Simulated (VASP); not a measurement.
# TiRh (P4/mmm) in VASP: further runs, part 2 of 2

VASP 6.6.1.

### Step 4. Single point, PBEsol (strain +0.050 along x and y, +0.000 along z)

The input, INCAR:

```
SYSTEM = TiRh
PREC     = Accurate       ! precision mode
ENCUT    = 520            ! plane-wave cutoff, eV
EDIFF    = 1E-7           ! SCF threshold, eV
ISMEAR   = 0              ! smearing method
SIGMA    = 0.15           ! smearing width, eV
LREAL    = .FALSE.        ! projectors in reciprocal space
LASPH    = .TRUE.         ! aspherical terms in the spheres
NELM     = 100            ! most SCF steps
ALGO     = Fast           ! electronic algorithm
ISIF     = 2              ! what is computed and relaxed
LWAVE    = .FALSE.        ! write WAVECAR
LCHARG   = .FALSE.        ! write CHGCAR
GGA      = PS             ! functional
NBANDS   = 20             ! bands
```

The input, KPOINTS:

```
regular mesh
0
G
  16 16 14
  0 0 0
```

The input, POSCAR:

```
TiRh
1.0
    3.1374000000      0.0000000000      0.0000000000
    0.0000000000      3.1374000000      0.0000000000
    0.0000000000      0.0000000000      3.3500000000
Ti Rh
1 1
Direct
    0.5000000000      0.5000000000      0.5000000000
    0.0000000000      0.0000000000      0.0000000000
```

Potentials or basis: VASP PAW PBE potentials, release 64 (Ti_sv, Rh_pv).

Command:

```console
> cat potpaw_PBE.64/Ti_sv/POTCAR potpaw_PBE.64/Rh_pv/POTCAR > POTCAR
> mpirun -np 1 vasp_std > vasp.out
```

OUTCAR:

```text
SYSTEM = TiRh
   PREC = Accurate
   ENCUT = 520
   EDIFF = 1E-7
   ISMEAR = 0
   LREAL = .FALSE.
   LASPH = .TRUE.
   NELM = 100
   ISIF = 2
   GGA = PS

 ion  position               nearest neighbor table
   1  0.500  0.500  0.500-   2 2.78   2 2.78   2 2.78   2 2.78   2 2.78   2 2.78   2 2.78   2 2.78

   2  0.000  0.000  0.000-   1 2.78   1 2.78   1 2.78   1 2.78   1 2.78   1 2.78   1 2.78   1 2.78

  LATTYP: Found a simple tetragonal cell.
 ALAT       =     3.1374000000
 C/A-ratio  =     1.0677631160

  Lattice vectors:

 A1 = (   3.1374000000,   0.0000000000,   0.0000000000)
 A2 = (   0.0000000000,   3.1374000000,   0.0000000000)
 A3 = (   0.0000000000,   0.0000000000,   3.3500000000)

Analysis of symmetry for initial positions (statically):
=====================================================================
 Subroutine PRICEL returns:
 Original cell was already a primitive cell.

 Routine SETGRP: Setting up the symmetry group for a
 simple tetragonal supercell.

 Subroutine GETGRP returns: Found 16 space group operations
 (whereof 16 operations were pure point group operations)
 out of a pool of 16 trial point group operations.

The static configuration has the point symmetry D_4h.

Analysis of symmetry for dynamics (positions and initial velocities):
=====================================================================
 Subroutine PRICEL returns:
 Original cell was already a primitive cell.

 Routine SETGRP: Setting up the symmetry group for a
 simple tetragonal supercell.

 Subroutine GETGRP returns: Found 16 space group operations
 (whereof 16 operations were pure point group operations)
 out of a pool of 16 trial point group operations.

The dynamic configuration has the point symmetry D_4h.

 Subroutine INISYM returns: Found 16 space group operations
 (whereof 16 operations are pure point group operations),
 and found     1 'primitive' translations

----------------------------------------------------------------------------------------

                                     Primitive cell

[... 104 lines left out ...]
   EFERMI =   0.00;   METHOD = LEGACY
   ISMEAR =     0;   SIGMA  =   0.15  broadening in eV -4-tet -1-fermi 0-gaus
   EFERMI_NEDOS =   21; number of points for ismear=-14 and -15
   IALGO  =     68    algorithm
   IMIX   =      4    mixing-type and parameters
     AMIX     =   0.40;   BMIX     =  1.00
     AMIX_MAG =   1.60;   BMIX_MAG =  1.00
  volume/ion in A,a.u.               =      16.49       111.26
  Fermi-wavevector in a.u.,A,eV,Ry     =   1.531562  2.894232 31.914939  2.345682
  Thomas-Fermi vector in A             =   2.638889
   LORBIT       =      0    0 simple, 1 ext, 2 COOP (PROOUT), +10 PAW based schemes
   GGA     = PS    functional components
   LHFCALC =     F    Hartree Fock is set to
   AEXX    =    0.0000 exact exchange contribution
   IVDW    =     0    specifies the selected vdW correction
   LEPSILON=     F    determine dielectric tensor
   LRPA    =     F    only Hartree local field effects (RPA)
 non-spin polarized calculation
 RMM-DIIS sequential band-by-band and
 Gauss-broadening in eV      SIGMA  =   0.15
  energy-cutoff  :      520.00
  volume of cell :       32.97
 maximum number of plane-waves:       908
 NGX is ok and might be reduce to    24
   NGX = 11   NGY = 11   NGZ = 13

 number of electron      26.9999997 magnetization

 Free energy of the ion-electron system (eV)
  ---------------------------------------------------
  ext. energy  EPLUGINS =         0.00000000
  ---------------------------------------------------
  free energy    TOTEN  =       -17.66745646 eV

  energy without entropy =      -17.63336330  energy(sigma->0) =      -17.65040988

 E-fermi :   9.2756     XC(G=0): -12.4821

 val. band max:        9.2683125732   @ k =   0.4375   0.0000   0.2857
 cond. band min:       9.2756386493   @ k =   0.4375   0.0625   0.2143
 fundamental gap:      0.0073260761
 Fermi energy:         9.2755776097

 k-point     1 :       0.0000    0.0000    0.0000
  band No.  band energies     occupation
      1     -48.2098      2.00000
      2     -37.2108      2.00000
      3     -37.2108      2.00000
      4     -37.2104      2.00000
      5     -24.4703      2.00000
      6     -24.4288      2.00000
[... 541 lines left out ...]
     19      12.2144      0.00000
     20      21.9425      0.00000

 [... further k-points ...]
[... 5 lines left out ...]
  --------------------------------------------------------------------------------------
  -------------------------------------------------------------------------------------
  Total       -4.3350904     -4.3350904     -3.8680161      0.0000000      0.0000000      0.0000000
  in kB     -210.6319038   -210.6319038   -187.9378541      0.0000000      0.0000000      0.0000000
  external PRESSURE =    -203.0672206 kB  Pullay stress =       0.0000000 kB

 VOLUME and BASIS-vectors are now :
 -----------------------------------------------------------------------------
  energy-cutoff  :      520.00
  volume of cell :       32.97
      direct lattice vectors                 reciprocal lattice vectors
     3.137400000  0.000000000  0.000000000     0.318735258  0.000000000  0.000000000
     0.000000000  3.137400000  0.000000000     0.000000000  0.318735258  0.000000000
     0.000000000  0.000000000  3.350000000     0.000000000  0.000000000  0.298507463

 POSITION                                       TOTAL-FORCE (eV/Angst)
 -----------------------------------------------------------------------------------
      1.56870      1.56870      1.67500         0.000000      0.000000      0.000000
      0.00000      0.00000      0.00000         0.000000      0.000000      0.000000
 -----------------------------------------------------------------------------------
    total drift:                                0.000000      0.000000     -0.000000

  FREE ENERGIE OF THE ION-ELECTRON SYSTEM (eV)
  ---------------------------------------------------
  free  energy   TOTEN  =       -17.6674564614 eV

  energy  without entropy=      -17.6333633029  energy(sigma->0) =      -17.65040988
```

OSZICAR:

```text
N       E                     dE             d eps       ncg     rms          rms(c)
DAV:   1     0.299906725119E+03    0.29991E+03   -0.14972E+04 14432   0.157E+03
DAV:   2    -0.115288874813E+01   -0.30106E+03   -0.29279E+03 14980   0.470E+02
DAV:   3    -0.197271445563E+02   -0.18574E+02   -0.18258E+02 23820   0.108E+02
[... 35 lines left out ...]
RMM:  39    -0.176674560294E+02   -0.15375E-06   -0.16152E-06 11938   0.386E-03    0.248E-03
RMM:  40    -0.176674561979E+02   -0.16846E-06   -0.18633E-06 11501   0.325E-03    0.250E-03
RMM:  41    -0.176674562895E+02   -0.91631E-07   -0.10911E-06 10644   0.283E-03    0.245E-03
RMM:  42    -0.176674563972E+02   -0.10769E-06   -0.12550E-06 11953   0.270E-03    0.238E-03
RMM:  43    -0.176674564614E+02   -0.64251E-07   -0.74021E-07 12743   0.258E-03
   1 F= -.17667456E+02 E0= -.17650410E+02  d E =-.340932E-01
```

stdout:

```text
POSCAR found type information on POSCAR TiRh
 POSCAR found :  2 types and       2 ions
[... 44 lines left out ...]
 num prob  num prob  num prob RMM:  26    -0.176674436946E+02   -0.47068E-05   -0.49611E-05 14788   0.121E-02    0.773E-03
 num prob  num prob  num prob  num prob  num prob  num prob  num prob  num prob WARNING in EDDRMM: call to ZHEGV failed, returncode =   6  3     14
 num prob  num prob  num prob  num prob  num prob  num prob  num prob  num prob  num prob  num prob  num prob  num prob  num prob  num prob  num prob  num prob  num prob  num prob  num prob  num prob  num prob  num prob  num prob  num prob  num prob  num prob  num prob  num prob  num prob  num prob WARNING in EDDRMM: call to ZHEGV failed, returncode =   8  4     18
 num prob  num prob  num prob  num prob  num p
```

Wall time 3.9 min (1 thread of Intel Xeon 6975P-C (Granite Rapids), shared host); peak memory 0.33 GiB.

Results:

| Property | Result |
| --- | --- |
| Free energy | -17.6675 eV |
| Pressure | -20.3 GPa |
| Band gap on the k mesh | zero (an odd number of electrons rules out a gap without spin polarisation) |

Caveat: the cell differs from its parent crystal (strain +0.050 along x and y, +0.000 along z); the cell stands under tension; the PAW data sets were made with another functional, which shifts forces and pressure a little.

### Step 5. Overview

| cell | further INCAR settings | gap on the mesh (eV) | pressure (GPa) |
| --- | --- | --- | --- |
| a = 3.137, b = 3.137, c = 3.183 Å, 2 atoms | ALGO = Fast; EDIFF = 1e-06; NBANDS = 20 | none | -13.7 |
| a = 3.137, b = 3.137, c = 3.266 Å, 2 atoms | ALGO = Fast; EDIFF = 1e-07; NBANDS = 20 | none | -17.2 |
| a = 3.137, b = 3.137, c = 3.350 Å, 2 atoms | ALGO = Fast; EDIFF = 1e-07; NBANDS = 20 | none | -20.3 |

Alike in all rows: task single point; level PBEsol; potentials or basis VASP PAW PBE potentials, release 64 (Ti_sv, Rh_pv); no spin polarisation; k mesh 16 × 16 × 14; cutoff (eV) 520; smearing gaussian 0.15 eV.

Caveats: the cell stands under tension; the PAW data sets were made with another functional, which shifts forces and pressure a little.

Total energies depend on the potentials used, so only differences within one code and one set of settings carry meaning.
